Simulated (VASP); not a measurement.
# ZrCd (P4/nmm) in VASP: a series of runs, part 2 of 2

VASP 6.6.1. The steps go on from the part before.

## Step 3: Relaxation of cell and atoms, PBEsol, target pressure 10 GPa, at which the enthalpy is minimised

INCAR

```
PREC = Accurate
ENCUT = 600
EDIFF = 1E-7
ISMEAR = 1
SIGMA = 0.15
LREAL = F
LASPH = T
NELM = 60
ALGO = Normal
ISIF = 3
LWAVE = F
LCHARG = F
GGA = PS
IBRION = 2
NSW = 60
EDIFFG = -0.01
PSTRESS = 100.0
```

KPOINTS

```
Automatic mesh
0
Gamma
  7 7 3
```

POSCAR

```
ZrCd
1.0
    3.1028460000      0.0000000000      0.0000000000
    0.0000000000      3.1028460000      0.0000000000
    0.0000000000      0.0000000000      9.0733160000
Zr Cd
2 2
Direct
    0.0000000000      0.5000000000      0.8735440000
    0.5000000000      0.0000000000      0.1264560000
    0.0000000000      0.5000000000      0.3811660000
    0.5000000000      0.0000000000      0.6188340000
```

Potentials or basis: VASP PAW PBE potentials, release 64 (Zr_sv, Cd).

Started as:

```
> cat potpaw_PBE.64/Zr_sv/POTCAR potpaw_PBE.64/Cd/POTCAR > POTCAR
> mpirun -np 1 vasp_std > vasp.out
```

OUTCAR:

```text
PREC = Accurate
   ENCUT = 600
   EDIFF = 1E-7
   ISMEAR = 1
   LREAL = F
   LASPH = T
   NELM = 60
   ISIF = 3
   GGA = PS
   IBRION = 2
   NSW = 60
   EDIFFG = -0.01
   PSTRESS = 100.0

 ion  position               nearest neighbor table
   1  0.000  0.500  0.874-   2 3.17   2 3.17   2 3.17   2 3.17   4 3.19   4 3.19   4 3.19   4 3.19

   2  0.500  0.000  0.126-   1 3.17   1 3.17   1 3.17   1 3.17   3 3.19   3 3.19   3 3.19   3 3.19

   3  0.000  0.500  0.381-   4 3.08   4 3.08   4 3.08   4 3.08   2 3.19   2 3.19   2 3.19   2 3.19

   4  0.500  0.000  0.619-   3 3.08   3 3.08   3 3.08   3 3.08   1 3.19   1 3.19   1 3.19   1 3.19

  LATTYP: Found a simple tetragonal cell.
 ALAT       =     3.1028460000
 C/A-ratio  =     2.9241915325

  Lattice vectors:

 A1 = (   3.1028460000,   0.0000000000,   0.0000000000)
 A2 = (   0.0000000000,   3.1028460000,   0.0000000000)
 A3 = (   0.0000000000,   0.0000000000,   9.0733160000)

Analysis of symmetry for initial positions (statically):
=====================================================================
[... 170 lines left out ...]
  ---------------------------------------------------
  ext. energy  EPLUGINS =         0.00000000
  ---------------------------------------------------
  free energy    TOTEN  =       -21.11800034 eV

  energy without entropy =      -21.11019970  energy(sigma->0) =      -21.11540012

------------------------ aborting loop because EDIFF is reached ----------------------------------------

  FORCE on cell =-STRESS in cart. coord.  units (eV):
  Direction    XX          YY          ZZ          XY          YZ          ZX
  --------------------------------------------------------------------------------------
  -------------------------------------------------------------------------------------
  Total       -1.3807784     -1.3807784     -2.0240028      0.0000000      0.0000000      0.0000000
  in kB      -25.3249200    -25.3249200    -37.1223287      0.0000000      0.0000000      0.0000000
  external PRESSURE =    -129.2573896 kB  Pullay stress =     100.0000000 kB
[... 103 lines left out ...]
  energy  without entropy=      -20.9530569643  energy(sigma->0) =      -20.95673231

  enthalpy is  TOTEN    =       -16.1127398238 eV   P V=        4.8458301526

[... ionic steps 4 to 10 ...]

--------------------------------------- Ionic step       11  -------------------------------------------

 number of electron      47.9999998 magnetization

------------------------ aborting loop because EDIFF is reached ----------------------------------------
[... 75 lines left out ...]
--------------------------------------- Ionic step       13  -------------------------------------------

 number of electron      47.9999998 magnetization

 Free energy of the ion-electron system (eV)
  ---------------------------------------------------
  ext. energy  EPLUGINS =         0.00000000
  ---------------------------------------------------
  free energy    TOTEN  =       -20.93540599 eV

  energy without entropy =      -20.93104731  energy(sigma->0) =      -20.93395310

 E-fermi :   7.2476     XC(G=0): -11.9865

 val. band max:        7.2213002529   @ k =   0.4286   0.0000   0.3333
 cond. band min:       7.2537281332   @ k =   0.4286   0.1429   0.3333
 fundamental gap:      0.0324278803
 Fermi energy:         7.2475882750

 k-point     1 :       0.0000    0.0000    0.0000
  band No.  band energies     occupation
      1     -41.1677      2.00000
      2     -41.0122      2.00000
      3     -19.6199      2.00000
      4     -18.9135      2.00000
      5     -18.7965      2.00000
      6     -18.7965      2.00000
[... 644 lines left out ...]
  energy  without entropy=      -20.9310473099  energy(sigma->0) =      -20.93395310

  enthalpy is  TOTEN    =       -16.1193627828 eV   P V=        4.8160432067

 reached required accuracy - stopping structural energy minimisation
```

OSZICAR:

```text
N       E                     dE             d eps       ncg     rms          rms(c)
DAV:   1     0.510721057712E+03    0.51072E+03   -0.27719E+04  1120   0.192E+03
[... 142 lines left out ...]
DAV:   1    -0.209354408573E+02    0.11812E-02   -0.11788E-02  1120   0.847E-01    0.532E-02
DAV:   2    -0.209354156663E+02    0.25191E-04   -0.39190E-04  1264   0.164E-01    0.259E-02
DAV:   3    -0.209354055736E+02    0.10093E-04   -0.28045E-05  1496   0.376E-02    0.131E-02
DAV:   4    -0.209354050809E+02    0.49267E-06   -0.44029E-06  1484   0.115E-02    0.860E-03
DAV:   5    -0.209354055270E+02   -0.44610E-06   -0.74907E-07  1444   0.592E-03    0.303E-03
DAV:   6    -0.209354058925E+02   -0.36552E-06   -0.25193E-07   908   0.355E-03    0.928E-04
DAV:   7    -0.209354059895E+02   -0.96963E-07   -0.45085E-08   584   0.186E-03
  13 F= -.16119363E+02 E0= -.16117910E+02  d E =-.953597E-04
```

It took 6 min on 1 thread of AMD EPYC 9R45 (Zen 5), shared host; peak memory 0.23 GiB.

What came out:

| Quantity | Value |
| --- | --- |
| Free energy | -20.9354 eV |
| Relaxed volume | 19.29 Å³/atom |
| Relaxed cell | a = 2.984 Å, b = 2.984 Å, c = 8.663 Å, α = 90.00°, β = 90.00°, γ = 90.00° |
| Space group after relaxing (to 0.1 Å) | P4/nmm (No. 129) |
| Energy change on relaxing (the run minimises the enthalpy) | +45.6 meV/atom |
| Ionic steps | 13 |
| Pressure after relaxing | 10.1 GPa |
| Band gap on the k mesh | zero (bands 24 and 25 overlap by 0.36 eV) |

Step by step:
```csv
step,energy change (eV),largest force (eV/Å),pressure (GPa),volume (Å³)
1,0.0000,0.0834,-2.93,87.35
2,1.5703,0.6161,35.52,66.92
3,0.1594,0.2325,9.44,77.64
4,0.1754,0.2420,9.89,77.38
5,0.1874,0.2489,10.23,77.18
6,0.1902,0.0854,10.29,77.07
7,0.1934,0.0726,10.33,77.01
8,0.1663,0.0299,9.58,77.44
9,0.1730,0.0408,9.77,77.33
10,0.1773,0.0217,9.92,77.25
11,0.1793,0.0321,9.98,77.22
12,0.1814,0.0127,10.04,77.18
13,0.1826,0.0019,10.06,77.16
```

Final structure:
```
CELL_PARAMETERS angstrom
2.98449 0.00000 0.00000
0.00000 2.98449 0.00000
0.00000 0.00000 8.66284
ATOMIC_POSITIONS crystal
Zr 0.00000 0.50000 0.87135
Zr 0.50000 0.00000 0.12865
Cd 0.00000 0.50000 0.38269
Cd 0.50000 0.00000 0.61731
```

Caveat: the cell is relaxed towards a set pressure, so the run minimises the enthalpy, not the energy; the PAW data sets were made with another functional, which shifts forces and pressure a little.

## Step 4: Relaxation of cell and atoms, PBEsol, target pressure 20 GPa, at which the enthalpy is minimised

INCAR

```
SYSTEM = ZrCd
PREC     = Accurate       ! precision mode
ENCUT    = 600            ! plane-wave cutoff, eV
EDIFF    = 1E-7           ! SCF threshold, eV
ISMEAR   = 1              ! smearing method
SIGMA    = 0.15           ! smearing width, eV
LREAL    = .FALSE.        ! projectors in reciprocal space
LASPH    = .TRUE.         ! aspherical terms in the spheres
NELM     = 80             ! most SCF steps
ALGO     = Normal         ! electronic algorithm
ISIF     = 3              ! what is computed and relaxed
LWAVE    = .FALSE.        ! write WAVECAR
LCHARG   = .FALSE.        ! write CHGCAR
GGA      = PS             ! functional
IBRION   = 2              ! ionic algorithm
NSW      = 60             ! ionic steps
EDIFFG   = -0.01          ! ionic threshold
PSTRESS  = 200.0
```

KPOINTS

```
Automatic mesh
0
G
  7 7 3
  0 0 0
```

POSCAR is that of step 3.

Potentials or basis: VASP PAW PBE potentials, release 64 (Zr_sv, Cd).

Started as:

```
> cat potpaw_PBE.64/Zr_sv/POTCAR potpaw_PBE.64/Cd/POTCAR > POTCAR
> mpirun -np 1 vasp_std > vasp.out
```

OUTCAR:

```text
SYSTEM = ZrCd
   PREC = Accurate
   ENCUT = 600
   EDIFF = 1E-7
   ISMEAR = 1
   LREAL = .FALSE.
   LASPH = .TRUE.
   NELM = 80
   ISIF = 3
   GGA = PS
   IBRION = 2
   NSW = 60
   EDIFFG = -0.01
   PSTRESS = 200.0

 ion  position               nearest neighbor table
   1  0.000  0.500  0.874-   2 3.17   2 3.17   2 3.17   2 3.17   4 3.19   4 3.19   4 3.19   4 3.19

   2  0.500  0.000  0.126-   1 3.17   1 3.17   1 3.17   1 3.17   3 3.19   3 3.19   3 3.19   3 3.19

   3  0.000  0.500  0.381-   4 3.08   4 3.08   4 3.08   4 3.08   2 3.19   2 3.19   2 3.19   2 3.19

   4  0.500  0.000  0.619-   3 3.08   3 3.08   3 3.08   3 3.08   1 3.19   1 3.19   1 3.19   1 3.19

  LATTYP: Found a simple tetragonal cell.
 ALAT       =     3.1028460000
 C/A-ratio  =     2.9241915325

  Lattice vectors:

 A1 = (   3.1028460000,   0.0000000000,   0.0000000000)
 A2 = (   0.0000000000,   3.1028460000,   0.0000000000)
 A3 = (   0.0000000000,   0.0000000000,   9.0733160000)
[... 919 lines left out ...]
  energy  without entropy=      -20.6190716525  energy(sigma->0) =      -20.62264146

  enthalpy is  TOTEN    =       -11.4403492684 eV   P V=        9.1840770910

[... ionic steps 4 to 8 ...]

--------------------------------------- Ionic step        9  -------------------------------------------

 number of electron      48.0000000 magnetization

------------------------ aborting loop because EDIFF is reached ----------------------------------------
[... 75 lines left out ...]
--------------------------------------- Ionic step       11  -------------------------------------------

 number of electron      48.0000000 magnetization

 Free energy of the ion-electron system (eV)
  ---------------------------------------------------
  ext. energy  EPLUGINS =         0.00000000
  ---------------------------------------------------
  free energy    TOTEN  =       -20.48003531 eV

  energy without entropy =      -20.47290754  energy(sigma->0) =      -20.47765939

 E-fermi :   7.9310     XC(G=0): -12.3361

 val. band max:        7.8977531903   @ k =   0.1429   0.1429   0.3333
 cond. band min:       7.9519341386   @ k =   0.4286   0.1429   0.3333
 fundamental gap:      0.0541809483
 Fermi energy:         7.9310357505

 k-point     1 :       0.0000    0.0000    0.0000
  band No.  band energies     occupation
      1     -40.3659      2.00000
      2     -40.1703      2.00000
      3     -18.9056      2.00000
      4     -18.0518      2.00000
      5     -17.8872      2.00000
      6     -17.8872      2.00000
[... 644 lines left out ...]
  energy  without entropy=      -20.4729075425  energy(sigma->0) =      -20.47765939

  enthalpy is  TOTEN    =       -11.4634082195 eV   P V=        9.0166270902

 reached required accuracy - stopping structural energy minimisation
```

CONTCAR:

```text
ZrCd
   1.00000000000000
     2.9059252699796483    0.0000000000000000    0.0000000000000000
     0.0000000000000000    2.9059252699796483    0.0000000000000000
     0.0000000000000000    0.0000000000000000    8.5537354056812482
  Zr              Cd
     2     2
Direct
     0.0000000000000000    0.5000000000000000    0.8713030411193190
     0.5000000000000000    0.0000000000000000    0.1286969588806812
     0.0000000000000000    0.5000000000000000    0.3831110384253976
     0.5000000000000000    0.0000000000000000    0.6168889615746023

  0.00000000E+00  0.00000000E+00  0.00000000E+00
  0.00000000E+00  0.00000000E+00  0.00000000E+00
  0.00000000E+00  0.00000000E+00  0.00000000E+00
  0.00000000E+00  0.00000000E+00  0.00000000E+00
```

It took 5.4 min on 1 thread of AMD EPYC 9R45 (Zen 5), shared host; peak memory 0.23 GiB.

What came out:

* Free energy: -20.4800 eV
* Relaxed volume: 18.06 Å³/atom
* Relaxed cell: a = 2.906 Å, b = 2.906 Å, c = 8.554 Å, α = 90.00°, β = 90.00°, γ = 90.00°
* Space group after relaxing (to 0.1 Å): P4/nmm (No. 129)
* Energy change on relaxing (the run minimises the enthalpy): +159.5 meV/atom
* Ionic steps: 11
* Pressure after relaxing: 20.0 GPa
* Largest force after relaxing: 0.007 eV/Å
* Band gap on the k mesh: zero (bands 24 and 25 overlap by 0.33 eV)

Forces on the atoms (eV/Å):
```
Zr   0.000  0.000 -0.007
Zr   0.000  0.000  0.007
Cd   0.000  0.000  0.000
Cd   0.000  0.000  0.000
```

Step by step:
| step | energy change (eV) | largest force (eV/Å) | pressure (GPa) | volume (Å³) |
| --- | --- | --- | --- | --- |
| 1 | 0.0000 | 0.0834 | -2.93 | 87.35 |
| 2 | 7.2086 | 0.7826 | 111.21 | 53.50 |
| 3 | 0.4936 | 0.3430 | 17.27 | 73.57 |
| 4 | 0.5920 | 0.3714 | 19.21 | 72.71 |
| 5 | 0.6317 | 0.3819 | 19.97 | 72.39 |
| 6 | 0.6389 | 0.1266 | 20.07 | 72.24 |
| 7 | 0.6439 | 0.1141 | 20.12 | 72.19 |
| 8 | 0.6280 | 0.0350 | 19.81 | 72.31 |
| 9 | 0.6245 | 0.0170 | 19.74 | 72.34 |
| 10 | 0.6560 | 0.0228 | 20.35 | 72.09 |
| 11 | 0.6380 | 0.0065 | 20.00 | 72.23 |

Final structure:
```yaml
crystal:
  lattice:
    - [2.90593, 0.00000, 0.00000]
    - [0.00000, 2.90593, 0.00000]
    - [0.00000, 0.00000, 8.55374]
  atoms:
    - { symbol: Zr, position: [0.00000, 0.50000, 0.87130] }
    - { symbol: Zr, position: [0.50000, 0.00000, 0.12870] }
    - { symbol: Cd, position: [0.00000, 0.50000, 0.38311] }
    - { symbol: Cd, position: [0.50000, 0.00000, 0.61689] }
```

Caveat: the cell is relaxed towards a set pressure, so the run minimises the enthalpy, not the energy; the volume moved by over 15 % at a fixed basis, so the end points are rough; the PAW data sets were made with another functional, which shifts forces and pressure a little.

## Step 5: Summary

| cell | gap on the mesh (eV) | pressure (GPa) |
| --- | --- | --- |
| relaxed to 5 GPa | none | 5.0 |
| relaxed to 10 GPa | none | 10.1 |
| relaxed to 20 GPa | none | 20.0 |

Alike in all rows: task relaxation of cell and atoms; level PBEsol; potentials or basis VASP PAW PBE potentials, release 64 (Zr_sv, Cd); no spin polarisation; k mesh 7 × 7 × 3; cutoff (eV) 600; smearing methfessel-paxton 0.15 eV.

Caveats: the cell is relaxed towards a set pressure, so the run minimises the enthalpy, not the energy; the PAW data sets were made with another functional, which shifts forces and pressure a little; the volume moved by over 15 % at a fixed basis, so the end points are rough (at least some runs).

Total energies depend on the potentials used, so only differences within one code and one set of settings carry meaning.

The gap in the log of VASP goes by the Fermi energy; the results here count the filled bands.